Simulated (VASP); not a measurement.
# Vibrations of GaGeTe at several levels of theory

Aim: the vibrations of GaGeTe at the zone centre, at several levels of theory. The starting structure is a computed structure from the Materials Project.

Program: VASP 6.6.1. Level of theory: Kohn-Sham DFT with plane waves and PAW; LDA, PBEsol, PBE and PBEsol + D3(BJ). Results are calculated unless marked as measured.

### 1. The structure

Symmetry: R-3m, No. 166, trigonal system. The conventional cell has a = 4.072 Å, b = 4.072 Å, c = 36.015 Å, α = 90.00°, β = 90.00°, γ = 120.00°. Nearest to Te lie 3 Ga at 2.67 Å. Ge has 1 Ga at 2.44 Å and 3 Ge at 2.48 Å nearest. Nearest to Ga lie 1 Ge at 2.44 Å and 3 Te at 2.67 Å. Farther neighbours and most contacts between anions are not listed.

Structure file:

```xyz
6
Lattice="-4.0722 0.0000 0.0000 2.0361 -3.5266 0.0000 2.0361 1.1755 12.0049" Properties=species:S:1:pos:R:3 pbc="T T T"
Te    0.0000   -2.3511    7.9124
Te    0.0000    0.0000    4.0925
Ge    0.0000   -2.3511    0.3996
Ge    0.0000    0.0000   11.6053
Ga    0.0000   -2.3511    2.8358
Ga    0.0000    0.0000    9.1691
```

### 2. Modes with LDA

LDA, the lowest rung, knows the local density alone. The cell comes from a relaxation at this level, not shown (158.83 Å³).

Contents of INCAR:

```
SYSTEM = GaGeTe
PREC = Accurate
ENCUT = 450
EDIFF = 1E-08
NELM = 100
ISMEAR = 0
SIGMA = 0.03
LREAL = .FALSE.
ALGO = Normal
GGA = CA
NBANDS = 40
LORBIT = 11
LWAVE = .FALSE.
LCHARG = .FALSE.
KPAR = 8
IBRION = 6
NFREE = 2
POTIM = 0.015
NSW = 1
ISIF = 2
```

Contents of POSCAR:

```
GaGeTe
1.0
   -4.0209755328      0.0000000000      0.0000000000
    2.0104877665     -3.4822669595      0.0000000000
    2.0104877665      1.1607556532     11.3429934944
Te Ge Ga
2 2 2
Direct
    0.7617627750      0.8808813875      0.6426441626
    0.2382372250      0.1191186125      0.3573558374
    0.3563519388      0.6781759694      0.0345279084
    0.6436480612      0.3218240306      0.9654720916
    0.4977986435      0.7488993217      0.2466979652
    0.5022013565      0.2511006783      0.7533020348
```

Contents of KPOINTS:

```
Automatic mesh
0
Gamma
6 6 6
0 0 0
```

PAW data sets: Te, Ge_d and Ga_d (LDA family, release 64).

Launch:

```sh
$ mpirun -np 8 vasp_std
```

The log of the run:

```text
[banner, memory and clock lines left out]
running    8 mpi-ranks, on    1 nodes
 distrk:  each k-point on    1 cores,    8 groups
 distr:  one band on    1 cores,    1 groups

 POSCAR found type information on POSCAR TeGeGa
 POSCAR found :  3 types and       6 ions
|                                                                             |
|           W    W    AA    RRRRR   N    N  II  N    N   GGGG   !!!           |
|           W    W   A  A   R    R  NN   N  II  NN   N  G    G  !!!           |
|           W    W  A    A  R    R  N N  N  II  N N  N  G       !!!           |
|           W WW W  AAAAAA  RRRRR   N  N N  II  N  N N  G  GGG   !            |
|           WW  WW  A    A  R   R   N   NN  II  N   NN  G    G                |
|           W    W  A    A  R    R  N    N  II  N    N   GGGG   !!!           |
|                                                                             |
|     For optimal performance we recommend to set                             |
|       NCORE = 2 up to number-of-cores-per-socket                            |
|     NCORE specifies how many cores store one orbital (NPAR=cpu/NCORE).      |
|     This setting can greatly improve the performance of VASP for DFT.       |
|     The default, NCORE=1 might be grossly inefficient on modern             |
|     multi-core architectures or massively parallel machines. Do your        |
|     Unfortunately you need to use the default for GW and RPA                |
|     calculations (for HF NCORE is supported but not extensively tested      |
|     yet).                                                                   |
|                                                                             |

 LDA part: xc-table for (Slater(with rela. corr.)+CA(PZ))
 , standard interpolation
 POSCAR, INCAR and KPOINTS ok, starting setup
 FFT: planning ... GRIDC
 FFT: planning ... GRID_SOFT
 FFT: planning ... GRID
 WAVECAR not read
 entering main loop
       N       E                     dE             d eps       ncg     rms          rms(c)
DAV:   1     0.595631837390E+03    0.59563E+03   -0.29236E+04  2984   0.283E+03
DAV:   2     0.863207809966E+02   -0.50931E+03   -0.49132E+03  2640   0.804E+02
DAV:   3    -0.200976001990E+02   -0.10642E+03   -0.10436E+03  2944   0.203E+02
DAV:   4    -0.266881968756E+02   -0.65906E+01   -0.65697E+01  3128   0.592E+01
DAV:   5    -0.268907639077E+02   -0.20257E+00   -0.20253E+00  3248   0.105E+01    0.885E+00
DAV:   6    -0.265054600469E+02    0.38530E+00   -0.38883E-01  3520   0.615E+00    0.508E+00
DAV:   7    -0.263751064453E+02    0.13035E+00   -0.53380E-01  3024   0.395E+00    0.618E-01
DAV:   8    -0.263789338460E+02   -0.38274E-02   -0.12785E-01  2952   0.261E+00    0.656E-01
DAV:   9    -0.263795908482E+02   -0.65700E-03   -0.71446E-03  3288   0.679E-01    0.524E-01
DAV:  10    -0.263790949224E+02    0.49593E-03   -0.13599E-03  3336   0.261E-01    0.170E-01
DAV:  11    -0.263788546992E+02    0.24022E-03   -0.14177E-03  3640   0.269E-01    0.120E-01
DAV:  12    -0.263788716179E+02   -0.16919E-04   -0.39636E-04  2872   0.111E-01    0.965E-02
DAV:  13    -0.263788588690E+02    0.12749E-04   -0.22419E-05  3560   0.355E-02    0.499E-02
DAV:  14    -0.263788572632E+02    0.16058E-05   -0.18495E-05  3440   0.370E-02    0.376E-03
DAV:  15    -0.263788576088E+02   -0.34560E-06   -0.53662E-06  3360   0.169E-02    0.225E-02
DAV:  16    -0.263788571809E+02    0.42784E-06   -0.17347E-06  3016   0.140E-02    0.607E-03
DAV:  17    -0.263788571308E+02    0.50142E-07   -0.69342E-07  3336   0.655E-03    0.429E-03
DAV:  18    -0.263788571227E+02    0.81109E-08   -0.12530E-07  2992   0.329E-03    0.342E-04
DAV:  19    -0.263788571227E+02   -0.32742E-10   -0.68864E-09  1824   0.535E-04
   1 F= -.26378857E+02 E0= -.26378751E+02  d E =-.211375E-03
[... from here on, the cycles between the ionic steps are left out ...]
   2 F= -.26378212E+02 E0= -.26378107E+02  d E =-.211461E-03
   3 F= -.26378213E+02 E0= -.26378107E+02  d E =-.211451E-03
   4 F= -.26378072E+02 E0= -.26377968E+02  d E =-.207122E-03
   5 F= -.26378150E+02 E0= -.26378043E+02  d E =-.213159E-03
   6 F= -.26377659E+02 E0= -.26377552E+02  d E =-.212662E-03
   7 F= -.26377660E+02 E0= -.26377554E+02  d E =-.212672E-03
   8 F= -.26377538E+02 E0= -.26377446E+02  d E =-.185174E-03
   9 F= -.26377609E+02 E0= -.26377571E+02  d E =-.773337E-04
  10 F= -.26378244E+02 E0= -.26378138E+02  d E =-.211308E-03
  11 F= -.26378236E+02 E0= -.26378131E+02  d E =-.211318E-03
  12 F= -.26377351E+02 E0= -.26377233E+02  d E =-.235873E-03
 Finite differences progress:
  Degree of freedom:   6/  6
  Displacement:        1/  2
  Total:              11/ 12
 bond charge predicted
       N       E                     dE             d eps       ncg     rms          rms(c)
DAV:   1    -0.263692233649E+02    0.81276E-02   -0.34534E+00  3176   0.650E+00    0.248E-01
DAV:   2    -0.263774528039E+02   -0.82294E-02   -0.85041E-02  3808   0.151E+00    0.741E-02
DAV:   3    -0.263774151353E+02    0.37669E-04   -0.14324E-03  3744   0.377E-01    0.493E-02
DAV:   4    -0.263773695554E+02    0.45580E-04   -0.14243E-04  3568   0.120E-01    0.232E-02
DAV:   5    -0.263773584865E+02    0.11069E-04   -0.57604E-05  3280   0.998E-02    0.957E-03
DAV:   6    -0.263773593097E+02   -0.82322E-06   -0.16550E-05  3024   0.533E-02    0.118E-02
DAV:   7    -0.263773592679E+02    0.41786E-07   -0.19953E-06  3680   0.108E-02    0.754E-03
DAV:   8    -0.263773590781E+02    0.18981E-06   -0.51201E-07  3120   0.136E-02    0.871E-04
DAV:   9    -0.263773590783E+02   -0.23829E-09   -0.10246E-07  2920   0.536E-03    0.929E-04
DAV:  10    -0.263773590780E+02    0.28012E-09   -0.17074E-08  2176   0.109E-03
  13 F= -.26377359E+02 E0= -.26377270E+02  d E =-.177701E-03
 Finite differences progress:
  Degree of freedom:   6/  6
  Displacement:        2/  2
  Total:              12/ 12
```

Run time: 7.5 min. Hardware: 8 MPI ranks of Intel Xeon Platinum 8259CL at 2.50GHz (Skylake/Cascade Lake), shared host; peak memory 7 GiB; 59 min of CPU time.

The logs omit lines about the potential files and the build; timing stands in the text.

[end of part 1 of 3]

[Lines on the potential files, build, host, timing and source positions are cut from VASP's logs without a mark.]

[Logs are printed without paths, hosts, clocks, repeated set-up lines and the standing remarks that a program may print on its own settings, such as how far it seeks lower states.]

[Hosts, paths, dates, database ids (printed as entryN), source tags and the programs' standing remarks are cut or masked in the printed files.]
